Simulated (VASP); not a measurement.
# TiRe (Pm-3m) in VASP: a series of runs

Runs on TiRe. Level: PBEsol. Tasks: single point.

All numbers are computed with VASP 6.6.1; they aren't measurements. Logs are shortened: lines on timing, memory, paths and dates and some standing lists are left out, and cuts for length are marked.

**1. The cell of the first run**

Symmetry: Pm-3m, No. 221, cubic system. Conventional cell: a = 3.118 Å, b = 3.118 Å, c = 3.118 Å, α = 90.00°, β = 90.00°, γ = 90.00°. Within 3.6 Å of Ti (site symmetry m-3m) lie 8 Re at 2.70 Å and 6 Ti at 3.12 Å. Re (site symmetry m-3m) has 8 Ti at 2.70 Å and 6 Re at 3.12 Å within 3.6 Å.

**2. Single point, PBEsol**

Input file INCAR:

```
PREC = Accurate
ENCUT = 520
EDIFF = 1E-6
ISMEAR = -1
SIGMA = 0.1
LREAL = False
LASPH = True
NELM = 100
ALGO = Normal
ISIF = 2
LWAVE = False
LCHARG = False
GGA = PS
NBANDS = 16
```

Input file KPOINTS:

```
Automatic mesh
0
Gamma
  11 11 11
```

Input file POSCAR:

```
TiRe
1.0
    3.1180000000      0.0000000000      0.0000000000
    0.0000000000      3.1180000000      0.0000000000
    0.0000000000      0.0000000000      3.1180000000
Ti Re
1 1
Direct
    0.5000000000      0.5000000000      0.5000000000
    0.0000000000      0.0000000000      0.0000000000
```

Potentials or basis: VASP PAW PBE potentials, release 64 (Ti_sv, Re).

On the command line:

```console
$ cat potpaw_PBE.64/Ti_sv/POTCAR potpaw_PBE.64/Re/POTCAR > POTCAR
$ mpirun -np 1 vasp_std > vasp.out
```

OUTCAR:

```text
PREC = Accurate
   ENCUT = 520
   EDIFF = 1E-6
   ISMEAR = -1
   LREAL = False
   LASPH = True
   NELM = 100
   ISIF = 2
   GGA = PS

 ion  position               nearest neighbor table
   1  0.500  0.500  0.500-   2 2.70   2 2.70   2 2.70   2 2.70   2 2.70   2 2.70   2 2.70   2 2.70

   2  0.000  0.000  0.000-   1 2.70   1 2.70   1 2.70   1 2.70   1 2.70   1 2.70   1 2.70   1 2.70

  LATTYP: Found a simple cubic cell.
 ALAT       =     3.1180000000

  Lattice vectors:

 A1 = (   3.1180000000,   0.0000000000,   0.0000000000)
 A2 = (   0.0000000000,   3.1180000000,   0.0000000000)
 A3 = (   0.0000000000,   0.0000000000,   3.1180000000)

Analysis of symmetry for initial positions (statically):
=====================================================================
 Subroutine PRICEL returns:
 Original cell was already a primitive cell.

 Routine SETGRP: Setting up the symmetry group for a
 simple cubic supercell.

 Subroutine GETGRP returns: Found 48 space group operations
 (whereof 48 operations were pure point group operations)
 out of a pool of 48 trial point group operations.

The static configuration has the point symmetry O_h .

Analysis of symmetry for dynamics (positions and initial velocities):
=====================================================================
 Subroutine PRICEL returns:
 Original cell was already a primitive cell.

 Routine SETGRP: Setting up the symmetry group for a
 simple cubic supercell.

 Subroutine GETGRP returns: Found 48 space group operations
 (whereof 48 operations were pure point group operations)
 out of a pool of 48 trial point group operations.

The dynamic configuration has the point symmetry O_h .

 Subroutine INISYM returns: Found 48 space group operations
 (whereof 48 operations are pure point group operations),
 and found     1 'primitive' translations

----------------------------------------------------------------------------------------

                                     Primitive cell

  volume of cell :      30.3130

  direct lattice vectors                    reciprocal lattice vectors
     3.118000000  0.000000000  0.000000000     0.320718409  0.000000000  0.000000000
     0.000000000  3.118000000  0.000000000     0.000000000  0.320718409  0.000000000
     0.000000000  0.000000000  3.118000000     0.000000000  0.000000000  0.320718409

  length of vectors
     3.118000000  3.118000000  3.118000000     0.320718409  0.320718409  0.320718409

  position of ions in fractional coordinates (direct lattice)
     0.500000000  0.500000000  0.500000000
     0.000000000  0.000000000  0.000000000

  ion indices of the primitive-cell ions
   primitive index   ion index
                 1           1
                 2           2

----------------------------------------------------------------------------------------

 KPOINTS: Automatic mesh

Automatic generation of k-mesh.
 Grid dimensions read from file:
 generate k-points for:   11   11   11

 Generating k-lattice:

  Cartesian coordinates                     Fractional coordinates (reciprocal lattice)
     0.029156219  0.000000000  0.000000000     0.090909091  0.000000000  0.000000000
     0.000000000  0.029156219  0.000000000     0.000000000  0.090909091  0.000000000
     0.000000000  0.000000000  0.029156219     0.000000000  0.000000000  0.090909091

  Length of vectors
     0.029156219  0.029156219  0.029156219

  Shift w.r.t. Gamma in fractional coordinates (k-lattice)
     0.000000000  0.000000000  0.000000000

 Subroutine IBZKPT returns following result:
 ===========================================

 Found     56 irreducible k-points:

 Following reciprocal coordinates:
            Coordinates               Weight
  0.000000  0.000000  0.000000      1.000000
  0.090909  0.000000  0.000000      6.000000
  0.181818  0.000000  0.000000      6.000000
  0.272727  0.000000  0.000000      6.000000
  0.363636  0.000000  0.000000      6.000000
  0.454545  0.000000  0.000000      6.000000
[... 16 lines left out ...]
  0.181818  0.090909  0.090909     24.000000
  0.272727  0.090909  0.090909     24.000000
 [... further k-points ...]
   k-points           NKPTS =     56   k-points in BZ     NKDIM =     56   number of bands    NBANDS=     16
   number of dos      NEDOS =    301   number of ions     NIONS =      2
   total plane-waves  NPLWV =  13824
   dimension x,y,z NGX =    24 NGY =   24 NGZ =   24
   dimension x,y,z NGXF=    48 NGYF=   48 NGZF=   48
   ions per type =               1   1
   NGX,Y,Z   is equivalent  to a cutoff of  12.80, 12.80, 12.80 a.u.
   NGXF,Y,Z  is equivalent  to a cutoff of  25.59, 25.59, 25.59 a.u.
 SYSTEM =  unknown system
   PREC   = accura    normal or accurate (medium, high low for compatibility)
   ISTART =      0    job   : 0-new  1-cont  2-samecut
   ICHARG =      2    charge: 1-file 2-atom 10-const
   ISPIN  =      1    spin polarized calculation?
   LNONCOLLINEAR =      F non collinear calculations
   LSORBIT =      F    spin-orbit coupling
   LASPH  =      T    aspherical Exc in radial PAW
   ENCUT  =  520.0 eV  38.22 Ry    6.18 a.u.   5.80  5.80  5.80*2*pi/ulx,y,z
   NELM   =    100;   NELMIN=  2; NELMDL= -5     # of ELM steps
   EDIFF  = 0.1E-05   stopping-criterion for ELM
   LREAL  =      F    real-space projection
   EDIFFG = 0.1E-04   stopping-criterion for IOM
   NSW    =      0    number of steps for IOM
   IBRION =     -1    ionic relax: 0-MD 1-quasi-New 2-CG
   NFREE  =      0    steps in history (QN), initial steepest desc. (CG)
   ISIF   =      2    stress and relaxation
   ISYM   =      2    0-nonsym 1-usesym 2-fastsym
   POTIM  = 0.5000    time-step for ionic-motion
   TEBEG  =    0.0;   TEEND  =   0.0 temperature during run
   PSTRESS=    0.0 pullay stress
   NELECT =      19.0000    total number of electrons
   NUPDOWN=      -1.0000    fix difference up-down
   EMIN   =  10.00;   EMAX   =-10.00  energy-range for DOS
   EFERMI =   0.00;   METHOD = LEGACY
   ISMEAR =    -1;   SIGMA  =   0.10  broadening in eV -4-tet -1-fermi 0-gaus
   EFERMI_NEDOS =   21; number of points for ismear=-14 and -15
   IALGO  =     38    algorithm
   IMIX   =      4    mixing-type and parameters
     AMIX     =   0.40;   BMIX     =  1.00
     AMIX_MAG =   1.60;   BMIX_MAG =  1.00
  volume/ion in A,a.u.               =      15.16       102.28
  Fermi-wavevector in a.u.,A,eV,Ry     =   1.401038  2.647578 26.706978  1.962908
  Thomas-Fermi vector in A             =   2.523939
   LORBIT       =      0    0 simple, 1 ext, 2 COOP (PROOUT), +10 PAW based schemes
   GGA     = PS    functional components
   LHFCALC =     F    Hartree Fock is set to
   AEXX    =    0.0000 exact exchange contribution
   IVDW    =     0    specifies the selected vdW correction
   LEPSILON=     F    determine dielectric tensor
   LRPA    =     F    only Hartree local field effects (RPA)
 non-spin polarized calculation
  energy-cutoff  :      520.00
  volume of cell :       30.31
 maximum number of plane-waves:       837
 NGX is ok and might be reduce to    24
   NGX = 11   NGY = 11   NGZ = 11

 number of electron      18.9999997 magnetization

 Free energy of the ion-electron system (eV)
  ---------------------------------------------------
  ext. energy  EPLUGINS =         0.00000000
  ---------------------------------------------------
  free energy    TOTEN  =       -22.51831562 eV

  energy without entropy =      -22.45974504  energy(sigma->0) =      -22.48903033

 E-fermi :   7.9857     XC(G=0): -13.0052

 val. band max:        7.9835651514   @ k =   0.2727   0.1818   0.0909
 cond. band min:       8.0118267865   @ k =   0.3636   0.1818   0.0000
 fundamental gap:      0.0282616351
 Fermi energy:         7.9856833288

 k-point     1 :       0.0000    0.0000    0.0000
  band No.  band energies     occupation
      1     -47.8705      2.00000
      2     -24.1395      2.00000
      3     -24.1395      2.00000
      4     -24.1395      2.00000
      5       0.3467      2.00000
      6       3.8431      2.00000
[... 8 lines left out ...]
     15      12.7555      0.00000
     16      17.4867      0.00000

 k-point     2 :       0.0909    0.0000    0.0000
  band No.  band energies     occupation
      1     -47.8686      2.00000
      2     -24.1577      2.00000
      3     -24.1392      2.00000
      4     -24.1392      2.00000
      5       0.5251      2.00000
      6       3.9325      2.00000
[... 8 lines left out ...]
     15      12.6395      0.00000
     16      16.8817      0.00000

 k-point     3 :       0.1818    0.0000    0.0000
  band No.  band energies     occupation
      1     -47.8636      2.00000
      2     -24.2063      2.00000
      3     -24.1384      2.00000
      4     -24.1384      2.00000
      5       1.0360      2.00000
      6       4.1947      2.00000
[... 8 lines left out ...]
     15      12.3115      0.00000
     16      15.5195      0.00000

 k-point     4 :       0.2727    0.0000    0.0000
  band No.  band energies     occupation
      1     -47.8570      2.00000
      2     -24.2693      2.00000
      3     -24.1373      2.00000
      4     -24.1373      2.00000
      5       1.8019      2.00000
      6       4.6088      2.00000
[... 8 lines left out ...]
     15      11.8263      0.00000
     16      14.0395      0.00000
[... 324 lines left out ...]
 k-point    22 :       0.0909    0.0909    0.0909
  band No.  band energies     occupation
      1     -47.8650      2.00000
      2     -24.1625      2.00000
      3     -24.1534      2.00000
      4     -24.1534      2.00000
      5       0.8714      2.00000
      6       4.1748      2.00000
[... 8 lines left out ...]
     15      12.3718      0.00000
     16      17.8753      0.00000

 k-point    23 :       0.1818    0.0909    0.0909
  band No.  band energies     occupation
      1     -47.8603      2.00000
      2     -24.2044      2.00000
      3     -24.1553      2.00000
      4     -24.1526      2.00000
      5       1.3604      2.00000
      6       4.4141      2.00000
[... 8 lines left out ...]
     15      12.4582      0.00000
     16      16.4995      0.00000

 k-point    24 :       0.2727    0.0909    0.0909
  band No.  band energies     occupation
      1     -47.8541      2.00000
      2     -24.2649      2.00000
      3     -24.1518      2.00000
      4     -24.1517      2.00000
      5       2.0862      2.00000
      6       4.7884      2.00000
[... 8 lines left out ...]
     15      12.1799      0.00000
     16      14.9094      0.00000

 [... further k-points ...]

------------------------ aborting loop because EDIFF is reached ----------------------------------------

  FORCE on cell =-STRESS in cart. coord.  units (eV):
  Direction    XX          YY          ZZ          XY          YZ          ZX
  --------------------------------------------------------------------------------------
  -------------------------------------------------------------------------------------
  Total       -1.4029855     -1.4029855     -1.4029855      0.0000000      0.0000000      0.0000000
  in kB      -74.1541426    -74.1541426    -74.1541426      0.0000000      0.0000000      0.0000000
  external PRESSURE =     -74.1541426 kB  Pullay stress =       0.0000000 kB

 VOLUME and BASIS-vectors are now :
 -----------------------------------------------------------------------------
  energy-cutoff  :      520.00
  volume of cell :       30.31
      direct lattice vectors                 reciprocal lattice vectors
     3.118000000  0.000000000  0.000000000     0.320718409  0.000000000  0.000000000
     0.000000000  3.118000000  0.000000000     0.000000000  0.320718409  0.000000000
     0.000000000  0.000000000  3.118000000     0.000000000  0.000000000  0.320718409

 POSITION                                       TOTAL-FORCE (eV/Angst)
 -----------------------------------------------------------------------------------
      1.55900      1.55900      1.55900         0.000000      0.000000      0.000000
      0.00000      0.00000      0.00000         0.000000      0.000000      0.000000
 -----------------------------------------------------------------------------------
    total drift:                                0.000000      0.000000     -0.000000

  FREE ENERGIE OF THE ION-ELECTRON SYSTEM (eV)
  ---------------------------------------------------
  free  energy   TOTEN  =       -22.5183156164 eV

  energy  without entropy=      -22.4597450364  energy(sigma->0) =      -22.48903033
```

Wall time 15 s (1 thread of Intel Xeon Platinum 8488C (Sapphire Rapids), shared host); peak memory 0.15 GiB.

What came out:

```
Free energy            : -22.5183 eV
Pressure               : -7.4 GPa
Band gap on the k mesh : zero (an odd number of electrons rules out a gap without spin polarisation)
```

Caveat: the cell stands under tension; the PAW data sets were made with another functional, which shifts forces and pressure a little; spin-orbit coupling is left out, which moves the levels of the heavy elements.

**3. Single point, PBEsol, collinear spin, zero start**

Input file INCAR:

```
ALGO = Normal
EDIFF = 1E-6
ENCUT = 520
GGA = PS
ISIF = 2
ISMEAR = -1
ISPIN = 2
LASPH = T
LCHARG = F
LMAXMIX = 4
LORBIT = 11
LREAL = F
LWAVE = F
MAGMOM = 0 0
NBANDS = 20
NELM = 150
NUPDOWN = 0.0
PREC = Accurate
SIGMA = 0.1
```

Input file KPOINTS:

```
k-points
0
Gamma
  11 11 11
```

POSCAR is that of step 2.

Potentials or basis: VASP PAW PBE potentials, release 64 (Ti_sv, Re).

On the command line:

```console
$ cat potpaw_PBE.64/Ti_sv/POTCAR potpaw_PBE.64/Re/POTCAR > POTCAR
$ mpirun -np 1 vasp_std > vasp.out
```

Wall time 43 s (1 thread of Intel Xeon Platinum 8488C (Sapphire Rapids), shared host); peak memory 0.18 GiB.

The run converged. Its results:

```yaml
Free_energy: -22.5183 eV
Pressure: -7.5 GPa
Net_moment: 0.00 μB per cell
Valence_electrons_inside_the_program's_atomic_spheres: Ti 10.41; Re 6.00
```

Caveat: the cell stands under tension; the PAW data sets were made with another functional, which shifts forces and pressure a little; spin-orbit coupling is left out, which moves the levels of the heavy elements; the total moment is fixed, so each spin has its own Fermi level.

[end of part 1 of 2]

The gap in the log of VASP goes by the Fermi energy; the results here count the filled bands.